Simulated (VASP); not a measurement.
# Rb2Te: band edges, masses and strain, part 7 of 9

Wanted: where the band edges of Rb2Te lie, how heavy the carriers are and how strain moves the gap. The start is a computed cell from the Materials Project.

VASP 6.6.1, plane waves and PAW; the level of theory is named at each step.

So far, least gap on mesh and path (eV): step 3 (bands on a dense mesh, LDA) 1.66; step 5 (bands with spin-orbit coupling, LDA, spin-orbit coupling) 1.48; step 8 (bands on the mesh of the strain series, LDA) 1.66; step 10 (bands of the strained cell, strain hydrostatic -0.5 %, LDA) 1.68.

**12. Bands of the strained cell, strain hydrostatic 0.5 %**

Level of this step: LDA; plane waves and PAW (Rb_sv, Te) (VASP).

INCAR reads:

```
SYSTEM = Rb2Te
PREC = Accurate
ENCUT = 400
EDIFF = 1E-06
NELM = 100
ISMEAR = 0
SIGMA = 0.02
LREAL = .FALSE.
ALGO = Normal
GGA = CA
NBANDS = 25
LORBIT = 11
LWAVE = .FALSE.
LCHARG = .FALSE.
KPAR = 4
ISIF = 2
```

POSCAR reads:

```
Rb2Te
1.0
    0.0000000000      4.3025095200      4.3025095200
    4.3025095200      0.0000000000      4.3025095200
    4.3025095200      4.3025095200      0.0000000000
Rb Te
2 1
Direct
    0.2500000000      0.2500000000      0.2500000000
    0.7500000000      0.7500000000      0.7500000000
    0.0000000000      0.0000000000      0.0000000000
```

KPOINTS reads:

```
Automatic mesh
0
Gamma
6 6 6
0 0 0
```

KPOINTS_OPT reads:

```
Line mode
16
Line-mode
Reciprocal
  0.00000000   0.00000000   0.00000000 GAMMA
  0.50000000   0.00000000   0.50000000 X

  0.50000000   0.00000000   0.50000000 X
  0.50000000   0.25000000   0.75000000 W

  0.50000000   0.25000000   0.75000000 W
  0.37500000   0.37500000   0.75000000 K

  0.37500000   0.37500000   0.75000000 K
  0.00000000   0.00000000   0.00000000 GAMMA

  0.00000000   0.00000000   0.00000000 GAMMA
  0.50000000   0.50000000   0.50000000 L

  0.50000000   0.50000000   0.50000000 L
  0.62500000   0.25000000   0.62500000 U

  0.62500000   0.25000000   0.62500000 U
  0.50000000   0.25000000   0.75000000 W

  0.50000000   0.25000000   0.75000000 W
  0.50000000   0.50000000   0.50000000 L

  0.50000000   0.50000000   0.50000000 L
  0.37500000   0.37500000   0.75000000 K

  0.62500000   0.25000000   0.62500000 U
  0.50000000   0.00000000   0.50000000 X
```

PAW data sets: Rb_sv and Te (LDA family, release 64).

On the command line:

```console
$ mpirun -np 4 vasp_std
```

Output:

```text
[... set-up lines as in an earlier step ...]
 entering main loop
       N       E                     dE             d eps       ncg     rms          rms(c)
DAV:   1     0.108158407891E+03    0.10816E+03   -0.81617E+03   800   0.622E+02
DAV:   2     0.166357037126E+00   -0.10799E+03   -0.10495E+03   972   0.152E+02
DAV:   3    -0.951742001104E+01   -0.96838E+01   -0.96455E+01  1342   0.395E+01
DAV:   4    -0.974269809979E+01   -0.22528E+00   -0.22518E+00  1103   0.571E+00
[...]
DAV:  13    -0.889657932386E+01   -0.12735E-04   -0.19621E-05   956   0.179E-02    0.108E-02
DAV:  14    -0.889657530802E+01    0.40158E-05   -0.24907E-05   852   0.126E-02    0.605E-03
DAV:  15    -0.889657514024E+01    0.16778E-06   -0.28165E-06   845   0.536E-03
   1 F= -.88965751E+01 E0= -.88965751E+01  d E =-.105733E-26
 Start KPOINTS_OPT (optional k-point list driver)
k-point batch [1-16\160]
       N       E                     dE             ncg
DAV:   1    -0.235566079202E+04   -0.70177E+04      800
DAV:   2    -0.400751199297E+04   -0.16519E+04     1030
DAV:   3    -0.413410743073E+04   -0.12660E+03     1275
DAV:   4    -0.413786908578E+04   -0.37617E+01     1167
DAV:   5    -0.413796038166E+04   -0.91296E-01     1237
DAV:   6    -0.413796151397E+04   -0.11323E-02     1127
DAV:   7    -0.413796153726E+04   -0.23290E-04     1264
DAV:   8    -0.413796153769E+04   -0.42913E-06      847
[...]
k-point batch [145-160\160]
       N       E                     dE             ncg
DAV:   1    -0.228478303524E+04   -0.10518E+05      800
DAV:   2    -0.398978011387E+04   -0.17050E+04      995
DAV:   3    -0.413502926204E+04   -0.14525E+03     1333
DAV:   4    -0.413899595767E+04   -0.39667E+01     1192
DAV:   5    -0.413910593465E+04   -0.10998E+00     1230
DAV:   6    -0.413910708997E+04   -0.11553E-02     1200
DAV:   7    -0.413910711122E+04   -0.21247E-04     1239
DAV:   8    -0.413910711159E+04   -0.37443E-06     1008
```

It took 29 s on 4 MPI ranks of Intel Xeon 6975P-C (Granite Rapids), shared host; peak memory 0.94 GiB.

Parts of OUTCAR (step 12):

```text
  Total       -1.3567491     -1.3567491     -1.3567491     -0.0000000     -0.0000000      0.0000000
  in kB      -13.6462900    -13.6462900    -13.6462900     -0.0000000     -0.0000000      0.0000000
  external PRESSURE =     -13.6462900 kB  Pullay stress =       0.0000000 kB

 POSITION                                       TOTAL-FORCE (eV/Angst)
 -----------------------------------------------------------------------------------
      2.15125      2.15125      2.15125         0.000000      0.000000      0.000000
      6.45376      6.45376      6.45376        -0.000000     -0.000000     -0.000000
      0.00000      0.00000      0.00000         0.000000      0.000000     -0.000000
 -----------------------------------------------------------------------------------
    total drift:                                0.000000     -0.000000      0.000000

  FREE ENERGIE OF THE ION-ELECTRON SYSTEM (eV)
  ---------------------------------------------------
  free  energy   TOTEN  =        -8.8965751402 eV

  energy  without entropy=       -8.8965751402  energy(sigma->0) =       -8.89657514

[... 2 parts as in an earlier step ...]

[... 1 further part left out ...]
[key lines of the parts left out:]
E-fermi :  -0.2223
```

Electronic bands along the path, in eV, zero at the valence-band top; v1 is the highest filled band, c1 the lowest empty one:

| point | v4 | v3 | v2 | v1 | c1 | c2 | c3 | c4 |
| --- | --- | --- | --- | --- | --- | --- | --- | --- |
| Γ | -8.59 | -0.19 | -0.19 | -0.19 | 1.64 | 4.24 | 4.24 | 6.16 |
| 0.47 of the way | -8.47 | -0.57 | -0.10 | -0.10 | 2.78 | 3.86 | 4.56 | 4.90 |
| X | -8.36 | -0.78 | 0.00 | 0.00 | 2.84 | 3.75 | 5.17 | 5.35 |
| 0.53 of the way | -8.36 | -0.66 | -0.14 | -0.01 | 2.93 | 3.94 | 4.88 | 5.41 |
| W | -8.36 | -0.41 | -0.41 | -0.01 | 3.01 | 4.35 | 4.35 | 5.23 |
| 0.47 of the way | -8.36 | -0.53 | -0.28 | -0.01 | 3.02 | 4.11 | 4.64 | 5.24 |
| K | -8.36 | -0.58 | -0.22 | -0.02 | 3.02 | 3.99 | 4.92 | 5.25 |
| 0.47 of the way | -8.44 | -0.52 | -0.17 | -0.11 | 3.05 | 4.11 | 4.36 | 5.07 |
| Γ | -8.59 | -0.19 | -0.19 | -0.19 | 1.64 | 4.24 | 4.24 | 6.16 |
| 0.47 of the way | -8.50 | -0.47 | -0.14 | -0.14 | 2.50 | 4.32 | 4.32 | 5.19 |
| L | -8.40 | -0.61 | -0.07 | -0.07 | 3.51 | 3.92 | 4.53 | 4.53 |
| 0.47 of the way | -8.39 | -0.54 | -0.20 | -0.05 | 3.45 | 3.84 | 4.69 | 4.70 |
| U | -8.36 | -0.58 | -0.22 | -0.02 | 3.02 | 3.99 | 4.92 | 5.25 |
| 0.47 of the way | -8.36 | -0.54 | -0.27 | -0.01 | 3.02 | 4.09 | 4.69 | 5.24 |
| W | -8.36 | -0.41 | -0.41 | -0.01 | 3.01 | 4.35 | 4.35 | 5.23 |
| 0.47 of the way | -8.38 | -0.50 | -0.27 | -0.04 | 3.29 | 4.02 | 4.59 | 4.82 |
| L | -8.40 | -0.61 | -0.07 | -0.07 | 3.51 | 3.92 | 4.53 | 4.53 |
| 0.47 of the way | -8.39 | -0.54 | -0.20 | -0.05 | 3.45 | 3.84 | 4.69 | 4.70 |
| K | -8.36 | -0.58 | -0.22 | -0.02 | 3.02 | 3.99 | 4.92 | 5.25 |
| jump to U | -8.36 | -0.58 | -0.22 | -0.02 | 3.02 | 3.99 | 4.92 | 5.25 |
| 0.47 of the way | -8.36 | -0.72 | -0.07 | -0.01 | 2.89 | 3.84 | 5.16 | 5.20 |
| X | -8.36 | -0.78 | 0.00 | 0.00 | 2.84 | 3.75 | 5.17 | 5.35 |

Of the projections kept (Rb, Te), the largest for each band there; the rest of the weight can lie on other orbitals:

| point | v4 | v3 | v2 | v1 | c1 | c2 | c3 | c4 |
| --- | --- | --- | --- | --- | --- | --- | --- | --- |
| Γ | Te 1.00 | Te 0.93 | Te 0.93 | Te 0.93 | Te 0.52 | Rb 0.91 | Rb 0.91 | Rb 0.62 |
| X | Te 0.90 | Te 0.90 | Te 0.91 | Te 0.91 | Rb 0.90 | Rb 0.88 | Rb 1.00 | Te 0.71 |
| W | Te 0.90 | Te 0.90 | Te 0.90 | Te 0.91 | Rb 0.82 | Rb 0.63 | Rb 0.63 | Rb 0.84 |
| K | Te 0.90 | Te 0.90 | Te 0.89 | Te 0.91 | Rb 0.79 | Rb 0.71 | Te 0.56 | Rb 0.86 |
| Γ | Te 1.00 | Te 0.93 | Te 0.93 | Te 0.93 | Te 0.52 | Rb 0.91 | Rb 0.91 | Rb 0.62 |
| L | Te 0.91 | Te 0.87 | Te 0.92 | Te 0.92 | Rb 0.67 | Te 0.63 | Rb 0.88 | Rb 0.88 |

For the least gap on mesh and path, step 8 gave 1.66 eV; this run, with strain hydrostatic 0.5 %, gives 1.64 eV.

**13. Strained cell, atoms relaxed, strain along x -0.5 %**

INCAR: that of step 12 with these lines changed.

```diff
@@ -10,3 +10,3 @@
 GGA = CA
-NBANDS = 25
+NBANDS = 18
 LORBIT = 11
@@ -15,2 +15,5 @@
 KPAR = 4
+IBRION = 2
+NSW = 30
 ISIF = 2
+EDIFFG = -0.003
```

POSCAR reads:

```
Rb2Te
1.0
    0.0000000000      4.2811040000      4.2811040000
    4.2596984800      0.0000000000      4.2811040000
    4.2596984800      4.2811040000      0.0000000000
Rb Te
2 1
Direct
    0.2500000000      0.2500000000      0.2500000000
    0.7500000000      0.7500000000      0.7500000000
    0.0000000000      0.0000000000      0.0000000000
```

KPOINTS is that of step 12.

On the command line:

```console
$ mpirun -np 4 vasp_std
```

Output:

```text
[... set-up lines as in an earlier step ...]
 entering main loop
       N       E                     dE             d eps       ncg     rms          rms(c)
DAV:   1     0.123121541894E+03    0.12312E+03   -0.85384E+03  1080   0.859E+02
DAV:   2     0.164075451701E+01   -0.12148E+03   -0.11909E+03  1266   0.195E+02
DAV:   3    -0.954713310321E+01   -0.11188E+02   -0.11165E+02  1864   0.553E+01
DAV:   4    -0.975864456242E+01   -0.21151E+00   -0.21141E+00  1510   0.771E+00
[...]
DAV:  13    -0.892140394612E+01   -0.26266E-04   -0.43665E-05  1152   0.290E-02    0.113E-02
DAV:  14    -0.892140223419E+01    0.17119E-05   -0.89329E-06  1250   0.114E-02    0.654E-03
DAV:  15    -0.892140247216E+01   -0.23797E-06   -0.63730E-07   930   0.419E-03
   1 F= -.89214025E+01 E0= -.89214025E+01  d E =-.892140E+01
[...]
reached required accuracy - stopping structural energy minimisation
```

Elapsed: 7.8 s, on 4 MPI ranks; peak memory 0.84 GiB; 29 s of CPU time.

OUTCAR, selected parts (step 13):

```text
  Total       -1.1151616     -1.1795036     -1.1795036      0.0000000      0.0000000     -0.0000000
  in kB      -11.4426861    -12.1029002    -12.1029002      0.0000000      0.0000000     -0.0000000
  external PRESSURE =     -11.8828288 kB  Pullay stress =       0.0000000 kB

 POSITION                                       TOTAL-FORCE (eV/Angst)
 -----------------------------------------------------------------------------------
      2.12985      2.14055      2.14055         0.000000     -0.000000     -0.000000
      6.38955      6.42166      6.42166        -0.000000      0.000000      0.000000
      0.00000      0.00000      0.00000        -0.000000      0.000000      0.000000
 -----------------------------------------------------------------------------------
    total drift:                                0.000000     -0.000000      0.000000

  FREE ENERGIE OF THE ION-ELECTRON SYSTEM (eV)
  ---------------------------------------------------
  free  energy   TOTEN  =        -8.9214024722 eV

  energy  without entropy=       -8.9214024722  energy(sigma->0) =       -8.92140247

[... 1 part as in an earlier step ...]

[... 3 further parts left out ...]
[key lines of the parts left out:]
E-fermi :  -0.1335
```

The run keeps the 16 symmetry operations of its start, so it cannot find a distortion of lower symmetry.

The forces vanish from the start, and no atom moves.

**14. Bands of the strained cell, strain along x -0.5 %**

INCAR: that of step 13 with these lines changed.

```diff
@@ -10,3 +10,3 @@
 GGA = CA
-NBANDS = 18
+NBANDS = 25
 LORBIT = 11
@@ -15,5 +15,2 @@
 KPAR = 4
-IBRION = 2
-NSW = 30
 ISIF = 2
-EDIFFG = -0.003
```

POSCAR is that of step 13.

KPOINTS is that of step 13.

KPOINTS_OPT reads:

```
Line mode
16
Line-mode
Reciprocal
  0.00000000   0.00000000   0.00000000 GAMMA
  0.50000000   0.00000000   0.50000000 X

  0.50000000   0.00000000   0.50000000 X
  0.75251888   0.25251888   0.50000000 Y

  0.75251888   0.25251888   0.50000000 Y
  0.75251888   0.37625944   0.37625944 S

  0.75251888   0.37625944   0.37625944 S
  0.00000000   0.00000000   0.00000000 GAMMA

  0.00000000   0.00000000   0.00000000 GAMMA
  0.00000000  -0.50000000  -0.50000000 Z

  0.00000000  -0.50000000  -0.50000000 Z
  0.24748112  -0.37625944  -0.37625944 S1

  0.24748112  -0.37625944  -0.37625944 S1
  0.50000000   0.00000000   0.00000000 N

  0.50000000   0.00000000   0.00000000 N
  0.50000000  -0.25000000   0.25000000 P

  0.50000000  -0.25000000   0.25000000 P
  0.24748112  -0.50000000  -0.25251888 Y1

  0.24748112  -0.50000000  -0.25251888 Y1
  0.00000000  -0.50000000  -0.50000000 Z

  0.50000000   0.00000000   0.50000000 X
  0.50000000  -0.25000000   0.25000000 P
```

On the command line:

```console
$ mpirun -np 4 vasp_std
```

Output:

```text
[... set-up lines as in an earlier step ...]
 entering main loop
       N       E                     dE             d eps       ncg     rms          rms(c)
DAV:   1     0.106981459179E+03    0.10698E+03   -0.80876E+03  1500   0.620E+02
DAV:   2     0.274700124080E-01   -0.10695E+03   -0.10342E+03  1817   0.151E+02
DAV:   3    -0.953307116322E+01   -0.95605E+01   -0.95221E+01  2479   0.390E+01
DAV:   4    -0.975931685322E+01   -0.22625E+00   -0.22612E+00  2119   0.577E+00
[...]
DAV:  13    -0.892140699727E+01   -0.95202E-05   -0.22364E-05  1811   0.190E-02    0.127E-02
DAV:  14    -0.892140270329E+01    0.42940E-05   -0.27378E-05  1708   0.136E-02    0.816E-03
DAV:  15    -0.892140246410E+01    0.23919E-06   -0.30748E-06  1579   0.538E-03
   1 F= -.89214025E+01 E0= -.89214025E+01  d E =-.415980E-13
 Start KPOINTS_OPT (optional k-point list driver)
k-point batch [1-30\176]
       N       E                     dE             ncg
DAV:   1    -0.428665004705E+04   -0.15858E+05     1500
DAV:   2    -0.743937316270E+04   -0.31527E+04     1921
DAV:   3    -0.769006648095E+04   -0.25069E+03     2442
DAV:   4    -0.769630199645E+04   -0.62355E+01     2160
DAV:   5    -0.769651692817E+04   -0.21493E+00     2336
DAV:   6    -0.769651931562E+04   -0.23875E-02     2102
DAV:   7    -0.769651936642E+04   -0.50802E-04     2312
DAV:   8    -0.769651936721E+04   -0.78746E-06     1756
[...]
k-point batch [151-176\176]
       N       E                     dE             ncg
DAV:   1    -0.144251221241E+04   -0.16994E+05     1300
DAV:   2    -0.425865862316E+04   -0.28161E+04     1569
DAV:   3    -0.450648333816E+04   -0.24782E+03     2194
DAV:   4    -0.451324051267E+04   -0.67572E+01     1880
DAV:   5    -0.451345419214E+04   -0.21368E+00     2015
DAV:   6    -0.451345611913E+04   -0.19270E-02     1856
DAV:   7    -0.451345615600E+04   -0.36868E-04     1984
DAV:   8    -0.451345615656E+04   -0.55889E-06     1504
```

Wall time 36 s (4 MPI ranks); peak memory 1.1 GiB.

From OUTCAR (step 14):

```text
  Total       -1.1134973     -1.1778401     -1.1778401      0.0000000      0.0000000     -0.0000000
  in kB      -11.4256087    -12.0858305    -12.0858305      0.0000000      0.0000000     -0.0000000
  external PRESSURE =     -11.8657565 kB  Pullay stress =       0.0000000 kB

 POSITION                                       TOTAL-FORCE (eV/Angst)
 -----------------------------------------------------------------------------------
      2.12985      2.14055      2.14055        -0.000000     -0.000000     -0.000000
      6.38955      6.42166      6.42166         0.000000     -0.000000      0.000000
      0.00000      0.00000      0.00000         0.000000      0.000000     -0.000000
 -----------------------------------------------------------------------------------
    total drift:                                0.000000     -0.000000      0.000000

  FREE ENERGIE OF THE ION-ELECTRON SYSTEM (eV)
  ---------------------------------------------------
  free  energy   TOTEN  =        -8.9214024641 eV

  energy  without entropy=       -8.9214024641  energy(sigma->0) =       -8.92140246

[... 1 part as in an earlier step ...]

[... 2 further parts left out ...]
[key lines of the parts left out:]
E-fermi :  -0.2004
```

The run ends at a pressure of -1.19 GPa.

**15. Strained cell, atoms relaxed, strain along x 0.5 %**

INCAR: that of step 14 with these lines changed.

```diff
@@ -10,3 +10,3 @@
 GGA = CA
-NBANDS = 25
+NBANDS = 18
 LORBIT = 11
@@ -15,2 +15,5 @@
 KPAR = 4
+IBRION = 2
+NSW = 30
 ISIF = 2
+EDIFFG = -0.003
```

POSCAR reads:

```
Rb2Te
1.0
    0.0000000000      4.2811040000      4.2811040000
    4.3025095200      0.0000000000      4.2811040000
    4.3025095200      4.2811040000      0.0000000000
Rb Te
2 1
Direct
    0.2500000000      0.2500000000      0.2500000000
    0.7500000000      0.7500000000      0.7500000000
    0.0000000000      0.0000000000      0.0000000000
```

KPOINTS is that of step 14.

On the command line:

```console
$ mpirun -np 4 vasp_std
```

Output:

```text
[... set-up lines as in an earlier step ...]
 entering main loop
       N       E                     dE             d eps       ncg     rms          rms(c)
DAV:   1     0.118019793890E+03    0.11802E+03   -0.85008E+03  1080   0.858E+02
DAV:   2     0.144009322870E+01   -0.11658E+03   -0.11445E+03  1268   0.190E+02
DAV:   3    -0.950879085733E+01   -0.10949E+02   -0.10927E+02  1790   0.544E+01
DAV:   4    -0.974922883370E+01   -0.24044E+00   -0.24033E+00  1518   0.815E+00
[...]
DAV:  13    -0.890942119182E+01   -0.26778E-04   -0.43696E-05  1160   0.292E-02    0.117E-02
DAV:  14    -0.890941958706E+01    0.16048E-05   -0.82448E-06  1278   0.111E-02    0.673E-03
DAV:  15    -0.890941983191E+01   -0.24485E-06   -0.61945E-07   946   0.414E-03
   1 F= -.89094198E+01 E0= -.89094198E+01  d E =-.890942E+01
[...]
reached required accuracy - stopping structural energy minimisation
```

Elapsed: 7.4 s, on 4 MPI ranks; peak memory 0.86 GiB.

Parts of OUTCAR (step 15):

```text
  Total       -1.3032147     -1.2378856     -1.2378856      0.0000000      0.0000000     -0.0000000
  in kB      -13.2392436    -12.5755711    -12.5755711      0.0000000      0.0000000     -0.0000000
  external PRESSURE =     -12.7967953 kB  Pullay stress =       0.0000000 kB

 POSITION                                       TOTAL-FORCE (eV/Angst)
 -----------------------------------------------------------------------------------
      2.15125      2.14055      2.14055        -0.000000     -0.000000     -0.000000
      6.45376      6.42166      6.42166         0.000000      0.000000      0.000000
      0.00000      0.00000      0.00000         0.000000      0.000000     -0.000000
 -----------------------------------------------------------------------------------
    total drift:                                0.000000     -0.000000      0.000000

  FREE ENERGIE OF THE ION-ELECTRON SYSTEM (eV)
  ---------------------------------------------------
  free  energy   TOTEN  =        -8.9094198319 eV

  energy  without entropy=       -8.9094198319  energy(sigma->0) =       -8.90941983

[... 2 parts as in an earlier step ...]

[... 2 further parts left out ...]
[key lines of the parts left out:]
E-fermi :  -0.1958
```

The forces vanish from the start, and no atom moves.

(Continued in part 8 of 9.)

[Lines on the potential files, build, host, timing and source positions are cut from VASP's logs without a mark.]

[Logs are printed without paths, hosts, clocks, repeated set-up lines and the standing remarks that a program may print on its own settings, such as how far it seeks lower states.]

[Hosts, paths, dates, database ids (printed as entryN), source tags and the programs' standing remarks are cut or masked in the printed files.]

[In band tables of VASP the shares of atoms and orbitals are scaled to a sum of 1 inside the atoms' spheres.]
